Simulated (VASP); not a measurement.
# LiMg in VASP: a series of runs, part 2 of 2

VASP 6.6.1.

### 4 Relaxation of cell and atoms, r2SCAN, target pressure 90 GPa, at which the enthalpy is minimised

This run uses another cell than the first one, of 10.12 Å³/atom.

Contents of POSCAR:

```
LiMg
1.0
    2.7256906119      0.0000000000      0.0000000000
    0.0000000000      2.7256906119      0.0000000000
    0.0000000000      0.0000000000      2.7256184709
Li Mg
1 1
Direct
    0.0000000000      0.0000000000      0.0000000000
    0.5000000000      0.5000000000      0.5000000000
```

Contents of INCAR.step1:

```
PREC = Accurate
ENCUT = 600
ISMEAR = 0
SIGMA = 0.1
LREAL = F
LASPH = T
NELM = 60
GGA = PE
ALGO = Normal
EDIFF = 1E-4
LWAVE = T
LCHARG = F
```

Contents of INCAR.step2:

```
PREC = Accurate
ENCUT = 600
EDIFF = 1E-6
ISMEAR = 0
SIGMA = 0.1
LREAL = F
LASPH = T
NELM = 60
ALGO = Normal
ISIF = 3
LWAVE = F
LCHARG = F
METAGGA = R2SCAN
LMIXTAU = T
IBRION = 2
NSW = 70
EDIFFG = -0.008
PSTRESS = 900.0
ISTART = 1
```

Contents of KPOINTS:

```
Automatic mesh
0
Gamma
  16 16 16
```

Potentials or basis: VASP PAW PBE potentials, release 64 (Li_sv, Mg).

The run is started by

```console
cat potpaw_PBE.64/Li_sv/POTCAR potpaw_PBE.64/Mg/POTCAR > POTCAR
cp INCAR.step1 INCAR
mpirun -np 1 vasp_std > vasp.out
cp INCAR.step2 INCAR
mpirun -np 1 vasp_std > vasp.out
```

OUTCAR:

```text
PREC = Accurate
   ENCUT = 600
   EDIFF = 1E-6
   ISMEAR = 0
   LREAL = F
   LASPH = T
   NELM = 60
   ISIF = 3
   METAGGA = R2SCAN
   IBRION = 2
   NSW = 70
   EDIFFG = -0.008
   PSTRESS = 900.0
   ISTART = 1

 ion  position               nearest neighbor table
   1  0.000  0.000  0.000-   2 2.36   2 2.36   2 2.36   2 2.36   2 2.36   2 2.36   2 2.36   2 2.36

   2  0.500  0.500  0.500-   1 2.36   1 2.36   1 2.36   1 2.36   1 2.36   1 2.36   1 2.36   1 2.36

  LATTYP: Found a simple tetragonal cell.
 ALAT       =     2.7256906119
 C/A-ratio  =     0.9999735329

  Lattice vectors:

 A1 = (   2.7256906119,   0.0000000000,   0.0000000000)
 A2 = (   0.0000000000,   2.7256906119,   0.0000000000)
 A3 = (   0.0000000000,   0.0000000000,   2.7256184709)

Analysis of symmetry for initial positions (statically):
=====================================================================
 Subroutine PRICEL returns:
 Original cell was already a primitive cell.

 Routine SETGRP: Setting up the symmetry group for a
 simple tetragonal supercell.

 Subroutine GETGRP returns: Found 16 space group operations
 (whereof 16 operations were pure point group operations)
 out of a pool of 16 trial point group operations.

The static configuration has the point symmetry D_4h.

Analysis of symmetry for dynamics (positions and initial velocities):
=====================================================================
 Subroutine PRICEL returns:
 Original cell was already a primitive cell.

 Routine SETGRP: Setting up the symmetry group for a
 simple tetragonal supercell.

 Subroutine GETGRP returns: Found 16 space group operations
 (whereof 16 operations were pure point group operations)
 out of a pool of 16 trial point group operations.

The dynamic configuration has the point symmetry D_4h.

 Subroutine INISYM returns: Found 16 space group operations
 (whereof 16 operations are pure point group operations),
 and found     1 'primitive' translations

----------------------------------------------------------------------------------------

                                     Primitive cell

  volume of cell :      20.2497

  direct lattice vectors                    reciprocal lattice vectors
     2.725690612  0.000000000  0.000000000     0.366879497  0.000000000  0.000000000
     0.000000000  2.725690612  0.000000000     0.000000000  0.366879497  0.000000000
     0.000000000  0.000000000  2.725618471     0.000000000  0.000000000  0.366889207

  length of vectors
     2.725690612  2.725690612  2.725618471     0.366879497  0.366879497  0.366889207

  position of ions in fractional coordinates (direct lattice)
     0.000000000  0.000000000  0.000000000
     0.500000000  0.500000000  0.500000000

  ion indices of the primitive-cell ions
   primitive index   ion index
                 1           1
                 2           2

----------------------------------------------------------------------------------------

 KPOINTS: Automatic mesh

Automatic generation of k-mesh.
 Grid dimensions read from file:
 generate k-points for:   16   16   16
[... 45 lines left out ...]
 [... further k-points ...]
   k-points           NKPTS =    405   k-points in BZ     NKDIM =    405   number of bands    NBANDS=      6
   number of dos      NEDOS =    301   number of ions     NIONS =      2
   total plane-waves  NPLWV =  13824
   dimension x,y,z NGX =    24 NGY =   24 NGZ =   24
   dimension x,y,z NGXF=    48 NGYF=   48 NGZF=   48
   ions per type =               1   1
   NGX,Y,Z   is equivalent  to a cutoff of  14.64, 14.64, 14.64 a.u.
   NGXF,Y,Z  is equivalent  to a cutoff of  29.28, 29.28, 29.28 a.u.
 SYSTEM =  unknown system
   PREC   = accura    normal or accurate (medium, high low for compatibility)
   ISTART =      1    job   : 0-new  1-cont  2-samecut
   ICHARG =      0    charge: 1-file 2-atom 10-const
   ISPIN  =      1    spin polarized calculation?
   LNONCOLLINEAR =      F non collinear calculations
   LSORBIT =      F    spin-orbit coupling
   LASPH  =      T    aspherical Exc in radial PAW
   ENCUT  =  600.0 eV  44.10 Ry    6.64 a.u.   5.44  5.44  5.44*2*pi/ulx,y,z
   NELM   =     60;   NELMIN=  2; NELMDL=  0     # of ELM steps
   EDIFF  = 0.1E-05   stopping-criterion for ELM
   LREAL  =      F    real-space projection
   EDIFFG = -.8E-02   stopping-criterion for IOM
   NSW    =     70    number of steps for IOM
   IBRION =      2    ionic relax: 0-MD 1-quasi-New 2-CG
   NFREE  =      1    steps in history (QN), initial steepest desc. (CG)
   ISIF   =      3    stress and relaxation
   ISYM   =      2    0-nonsym 1-usesym 2-fastsym
   POTIM  = 0.5000    time-step for ionic-motion
   TEBEG  =    0.0;   TEEND  =   0.0 temperature during run
   PSTRESS=  900.0 pullay stress
   NELECT =       5.0000    total number of electrons
   NUPDOWN=      -1.0000    fix difference up-down
   EMIN   =  10.00;   EMAX   =-10.00  energy-range for DOS
   EFERMI =   0.00;   METHOD = LEGACY
   ISMEAR =     0;   SIGMA  =   0.10  broadening in eV -4-tet -1-fermi 0-gaus
   EFERMI_NEDOS =   21; number of points for ismear=-14 and -15
   IALGO  =     38    algorithm
   IMIX   =      4    mixing-type and parameters
     AMIX     =   0.40;   BMIX     =  1.00
     AMIX_MAG =   1.60;   BMIX_MAG =  1.00
  volume/ion in A,a.u.               =      10.12        68.33
  Fermi-wavevector in a.u.,A,eV,Ry     =   1.027051  1.940845 14.351891  1.054834
  Thomas-Fermi vector in A             =   2.160976
   LORBIT       =      0    0 simple, 1 ext, 2 COOP (PROOUT), +10 PAW based schemes
   METAGGA = R2SCAN    functional components
   LHFCALC =     F    Hartree Fock is set to
   AEXX    =    0.0000 exact exchange contribution
   IVDW    =     0    specifies the selected vdW correction
   LEPSILON=     F    determine dielectric tensor
   LRPA    =     F    only Hartree local field effects (RPA)
 conjugate gradient relaxation of ions
 non-spin polarized calculation
 Gauss-broadening in eV      SIGMA  =   0.10
  energy-cutoff  :      600.00
  volume of cell :       20.25
 maximum number of plane-waves:       701
 NGX is ok and might be reduce to    24
   NGX = 11   NGY = 11   NGZ = 11

--------------------------------------- Ionic step        1  -------------------------------------------

 number of electron       4.9999999 magnetization

 Free energy of the ion-electron system (eV)
  ---------------------------------------------------
  ext. energy  EPLUGINS =         0.00000000
  ---------------------------------------------------
  free energy    TOTEN  =        -4.25534725 eV

  energy without entropy =       -4.25374031  energy(sigma->0) =       -4.25454378

------------------------ aborting loop because EDIFF is reached ----------------------------------------

  FORCE on cell =-STRESS in cart. coord.  units (eV):
  Direction    XX          YY          ZZ          XY          YZ          ZX
  --------------------------------------------------------------------------------------
  -------------------------------------------------------------------------------------
  Total        8.3998314      8.3998314      8.4004144      0.0000000     -0.0000000      0.0000000
  in kB      664.6040305    664.6040305    664.6501609      0.0000000     -0.0000000      0.0000000
  external PRESSURE =    -235.3805927 kB  Pullay stress =     900.0000000 kB
[... 101 lines left out ...]
--------------------------------------- Ionic step        4  -------------------------------------------

 number of electron       4.9999998 magnetization

 Free energy of the ion-electron system (eV)
  ---------------------------------------------------
  ext. energy  EPLUGINS =         0.00000000
  ---------------------------------------------------
  free energy    TOTEN  =        -3.35604920 eV

  energy without entropy =       -3.35445282  energy(sigma->0) =       -3.35525101

 E-fermi :   6.3260     XC(G=0): -11.3629

 val. band max:        6.2124172250   @ k =   0.3125   0.1250   0.3750
 cond. band min:       6.3311067534   @ k =   0.5000   0.5000   0.2500
 fundamental gap:      0.1186895284
 Fermi energy:         6.3259662178

 k-point     1 :       0.0000    0.0000    0.0000
  band No.  band energies     occupation
      1     -40.9907      2.00000
      2      -1.7178      2.00000
      3      14.6056      0.00000
      4      14.6060      0.00000
      5      15.8052      0.00000
      6      15.8053      0.00000
[... 199 lines left out ...]
 k-point    24 :       0.5000    0.1250    0.0000
  band No.  band energies     occupation
      1     -40.9384      2.00000
      2       1.6946      2.00000
      3       4.0548      2.00000
      4      16.0662      0.00000
      5      17.1377      0.00000
      6      18.8097      0.00000

 [... further k-points ...]

------------------------ aborting loop because EDIFF is reached ----------------------------------------

  FORCE on cell =-STRESS in cart. coord.  units (eV):
  Direction    XX          YY          ZZ          XY          YZ          ZX
  --------------------------------------------------------------------------------------
  -------------------------------------------------------------------------------------
  Total       10.3308668     10.3308668     10.3313083      0.0000000      0.0000000      0.0000000
  in kB      899.6487298    899.6487298    899.6871771      0.0000000      0.0000000      0.0000000
  external PRESSURE =      -0.3384544 kB  Pullay stress =     900.0000000 kB
[... 21 lines left out ...]
  energy  without entropy=       -3.3544528166  energy(sigma->0) =       -3.35525101

  enthalpy is  TOTEN    =         6.9788513637 eV   P V=       10.3349005608

 reached required accuracy - stopping structural energy minimisation
```

Wall time 4.2 min (1 thread of Intel Xeon 6975P-C (Granite Rapids), shared host); peak memory 0.21 GiB.

What came out:

| Item | Value |
| --- | --- |
| Free energy | -3.3560 eV |
| Relaxed volume | 9.20 Å³/atom |
| Relaxed cell | a = 2.640 Å, b = 2.640 Å, c = 2.640 Å, α = 90.00°, β = 90.00°, γ = 90.00° |
| Space group after relaxing (to 0.1 Å) | Pm-3m (No. 221) |
| Energy change on relaxing (the run minimises the enthalpy) | +449.6 meV/atom |
| Ionic steps | 4 |
| Pressure after relaxing | 90.0 GPa |
| Band gap on the k mesh | zero (an odd number of electrons rules out a gap without spin polarisation) |

The path:
```
step  energy change (eV)  largest force (eV/Å)  pressure (GPa)  volume (Å³)
   1              0.0000                0.0000           66.46        20.25
   2              2.4017                0.0000          130.81        16.20
   3              0.8554                0.0000           88.77        18.48
   4              0.8993                0.0000           89.97        18.40
```

Final structure:
```yaml
crystal:
  lattice:
    - [2.63994, 0.00000, 0.00000]
    - [0.00000, 2.63994, 0.00000]
    - [0.00000, 0.00000, 2.63989]
  atoms:
    - { symbol: Li, position: [0.00000, 0.00000, 0.00000] }
    - { symbol: Mg, position: [0.50000, 0.50000, 0.50000] }
```

Levels at points of the mesh, in eV from the Fermi level:
```tsv
k point	band 1	band 2	band 3	band 4	band 5	band 6
(0.00, 0.00, 0.00)	-47.32	-8.04	8.28	8.28	9.48	9.48
(0.50, 0.00, 0.00)	-47.27	-4.97	-2.40	12.14	12.14	12.61
(0.50, 0.50, 0.00)	-47.23	-1.14	-1.14	2.97	4.00	17.19
(0.00, 0.00, 0.50)	-47.27	-4.97	-2.40	12.14	12.14	12.61
(0.50, 0.00, 0.50)	-47.23	-1.14	-1.14	2.97	4.00	17.19
(0.50, 0.50, 0.50)	-47.19	2.45	2.45	2.45	5.48	5.48
```

Caveat: the cutoff is under 1.25 times the usual one of these potentials, so pressure, stress and relaxed cells hold a basis-set (Pulay) error; the cell is relaxed towards a set pressure, so the run minimises the enthalpy, not the energy; the PAW data sets were made with another functional, which shifts forces and pressure a little.

### 5 Relaxation of cell and atoms, r2SCAN, target pressure 12 GPa, at which the enthalpy is minimised

This run uses another cell than the first one, of 16.51 Å³/atom.

Contents of POSCAR:

```
LiMg
1.0
    3.2085205050      0.0000000000      0.0000000000
    0.0000000000      3.2085205050      0.0000000000
    0.0000000000      0.0000000000      3.2077926618
Li Mg
1 1
Direct
    0.0000000000      0.0000000000      0.0000000000
    0.5000000000      0.5000000000      0.5000000000
```

Contents of INCAR.step1:

```
SYSTEM = LiMg
ALGO     = Normal         ! electronic algorithm
EDIFF    = 1E-4           ! SCF threshold, eV
ENCUT    = 600            ! plane-wave cutoff, eV
GGA      = PE             ! functional
ISMEAR   = 0              ! smearing method
LASPH    = .True.         ! aspherical terms in the spheres
LCHARG   = .False.        ! write CHGCAR
LREAL    = .False.        ! projectors in reciprocal space
LWAVE    = .True.         ! write WAVECAR
NELM     = 80             ! most SCF steps
PREC     = Accurate       ! precision mode
SIGMA    = 0.1            ! smearing width, eV
```

Contents of INCAR.step2:

```
SYSTEM = LiMg
ALGO     = Normal         ! electronic algorithm
EDIFF    = 1E-6           ! SCF threshold, eV
EDIFFG   = -0.008         ! ionic threshold
ENCUT    = 600            ! plane-wave cutoff, eV
IBRION   = 2              ! ionic algorithm
ISIF     = 3              ! what is computed and relaxed
ISMEAR   = 0              ! smearing method
ISTART   = 1            
LASPH    = .True.         ! aspherical terms in the spheres
LCHARG   = .False.        ! write CHGCAR
LMIXTAU  = .True.       
LREAL    = .False.        ! projectors in reciprocal space
LWAVE    = .False.        ! write WAVECAR
METAGGA  = R2SCAN         ! meta-GGA
NELM     = 80             ! most SCF steps
NSW      = 70             ! ionic steps
PREC     = Accurate       ! precision mode
PSTRESS  = 120.0        
SIGMA    = 0.1            ! smearing width, eV
```

Contents of KPOINTS:

```
k-points
0
Gamma
  14 14 14
  0 0 0
```

The run is started by

```console
cat potpaw_PBE.64/Li_sv/POTCAR potpaw_PBE.64/Mg/POTCAR > POTCAR
cp INCAR.step1 INCAR
mpirun -np 1 vasp_std > vasp.out
cp INCAR.step2 INCAR
mpirun -np 1 vasp_std > vasp.out
```

It took 3.9 min on 1 thread of Intel Xeon 6975P-C (Granite Rapids), shared host; peak memory 0.24 GiB.

It converged, with:

| Property | Result |
| --- | --- |
| Free energy | -6.3663 eV |
| Relaxed volume | 15.37 Å³/atom |
| Relaxed cell | a = 3.133 Å, b = 3.133 Å, c = 3.132 Å, α = 90.00°, β = 90.00°, γ = 90.00° |
| Space group after relaxing (to 0.1 Å) | Pm-3m (No. 221) |
| Energy change on relaxing (the run minimises the enthalpy) | +69.1 meV/atom |
| Ionic steps | 3 |
| Pressure after relaxing | 12.0 GPa |
| Band gap on the k mesh | zero (an odd number of electrons rules out a gap without spin polarisation) |

Step by step:
```tsv
step	energy change (eV)	largest force (eV/Å)	pressure (GPa)	volume (Å³)
1	0.0000	0.0000	7.61	33.02
2	0.1262	0.0000	11.64	30.91
3	0.1383	0.0000	11.99	30.74
```

Final structure:
```cif
data_structure
_symmetry_space_group_name_H-M 'P 1'
_symmetry_Int_Tables_number 1
_cell_length_a 3.1329
_cell_length_b 3.1329
_cell_length_c 3.1321
_cell_angle_alpha 90.000
_cell_angle_beta 90.000
_cell_angle_gamma 90.000
_cell_volume 30.74
loop_
_atom_site_label
_atom_site_type_symbol
_atom_site_fract_x
_atom_site_fract_y
_atom_site_fract_z
_atom_site_occupancy
Li1 Li 0.00000 0.00000 0.00000 1
Mg1 Mg 0.50000 0.50000 0.50000 1
```

Levels at points of the mesh, in eV from the Fermi level:
```tsv
k point	band 1	band 2	band 3	band 4	band 5	band 6
(0.00, 0.00, 0.00)	-47.32	-6.60	6.73	6.73	6.74	6.94
(0.50, 0.00, 0.00)	-47.31	-3.87	-2.29	9.45	9.46	10.04
(0.50, 0.50, 0.00)	-47.31	-0.76	-0.76	1.24	2.91	12.98
(0.00, 0.00, 0.50)	-47.31	-3.87	-2.29	9.45	9.45	10.04
(0.50, 0.00, 0.50)	-47.31	-0.76	-0.76	1.24	2.91	12.98
(0.50, 0.50, 0.50)	-47.30	2.61	2.61	2.61	3.51	3.51
```

Caveat: the cutoff is under 1.25 times the usual one of these potentials, so pressure, stress and relaxed cells hold a basis-set (Pulay) error; the cell is relaxed towards a set pressure, so the run minimises the enthalpy, not the energy; the PAW data sets were made with another functional, which shifts forces and pressure a little.

### 6 Summary

```tsv
task	potentials or basis	cell	k mesh	cutoff (eV)	gap on the mesh (eV)	pressure (GPa)
relaxation of cell and atoms	VASP PAW PBE potentials, release 64 (Li_sv, Mg)	relaxed to 50 GPa from a = 2.898 Å, 2 atoms	14 × 14 × 14	600	none	49.9
single point	VASP PAW PBE potentials, release 64 (Li_sv, Mg_sv)	a = 3.569, b = 3.569, c = 3.347 Å, 2 atoms	12 × 12 × 12	970	none	-1.4
relaxation of cell and atoms	VASP PAW PBE potentials, release 64 (Li_sv, Mg)	relaxed to 90 GPa from a = 2.726 Å, 2 atoms	16 × 16 × 16	600	none	90.0
relaxation of cell and atoms	VASP PAW PBE potentials, release 64 (Li_sv, Mg)	relaxed to 12 GPa from a = 3.209, b = 3.209, c = 3.208 Å, 2 atoms	14 × 14 × 14	600	none	12.0
```

Alike in all rows: level r2SCAN; no spin polarisation; smearing gaussian 0.1 eV.

Caveats: the PAW data sets were made with another functional, which shifts forces and pressure a little; the cutoff is under 1.25 times the usual one of these potentials, so pressure, stress and relaxed cells hold a basis-set (Pulay) error (at least some runs); the cell is relaxed towards a set pressure, so the run minimises the enthalpy, not the energy (at least some runs).

Total energies depend on the potentials used, so only differences within one code and one set of settings carry meaning.

The gap in the log of VASP goes by the Fermi energy; the results here count the filled bands.